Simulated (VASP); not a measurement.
## HfTeSe under changes of volume

One of the cells (30.070 Å³/atom); the others are scaled copies at fixed shape and fractional positions:

```
Hf Te Se
1.0
     3.90974    0.00000    0.00000
    -1.95487    3.38593    0.00000
     0.00000    0.00000    6.81441
Hf Te Se
1 1 1
Cartesian
  0.0000 0.0000 6.6902
  1.9549 1.1286 1.7085
  0.0000 2.2573 5.2302
```

The cell comes from a database or a generator and needn't be the stable form of this composition.

* Program: VASP 6.6.1
* Functional: PBEsol
* Potentials or basis: VASP PAW PBE potentials, release 64 (Hf_pv, Te, Se)
* Cutoff: 520 eV
* k mesh: 8 × 8 × 4
* Occupations: fermi-dirac, width 0.05 eV
* Spin: no spin polarisation

| volume (Å³/atom) | energy over the lowest point (meV/atom) | pressure (GPa) | largest force (eV/Å) |
| --- | --- | --- | --- |
| 27.712 | ? | ? | ? |
| 28.301 | 0.10 | 0.8 | 0.552 |
| 28.891 | 0.00 | -0.7 | 0.295 |
| 30.070 | 14.60 | -3.2 | 0.254 |
| 30.660 | 28.33 | -4.3 | 0.436 |
| 31.249 | 45.78 | -5.2 | 0.606 |

Question: What does the run at 27.712 Å³/atom give?

Answer: Energy over the lowest point 5.92 meV/atom; pressure 2.4 GPa; largest force 0.825 eV/Å.

Worked out: A Birch-Murnaghan fit of order 3 (a polynomial in V^(-2/3)) to the other rows has its minimum at 28.60 Å³/atom with B0 = V·E''(V) = 71 GPa and B' = 4.1 at fixed shape and positions, which overstates the stiffness. It gives 5.85 meV/atom at 27.712 Å³/atom, against the run's 5.92, and -dE/dV = 2.4 GPa, against 2.4.

Energies are extrapolated to zero smearing.

Caveats: the PAW data sets were made with another functional, which shifts forces and pressure a little; this functional lacks dispersion, which binds the layers, so the pressure and a relaxed spacing across them are unreliable.

Time and hardware: 5 timed runs behind this (PBEsol equation of state; inputs of 3 atoms) needed 29 to 47 s of wall time each (median 41 s), on one MPI rank of Intel Xeon Platinum 8488C (Sapphire Rapids). Launch command: `mpirun -np 1 vasp_std > vasp.out`. The hosts were shared, so the times are rough.
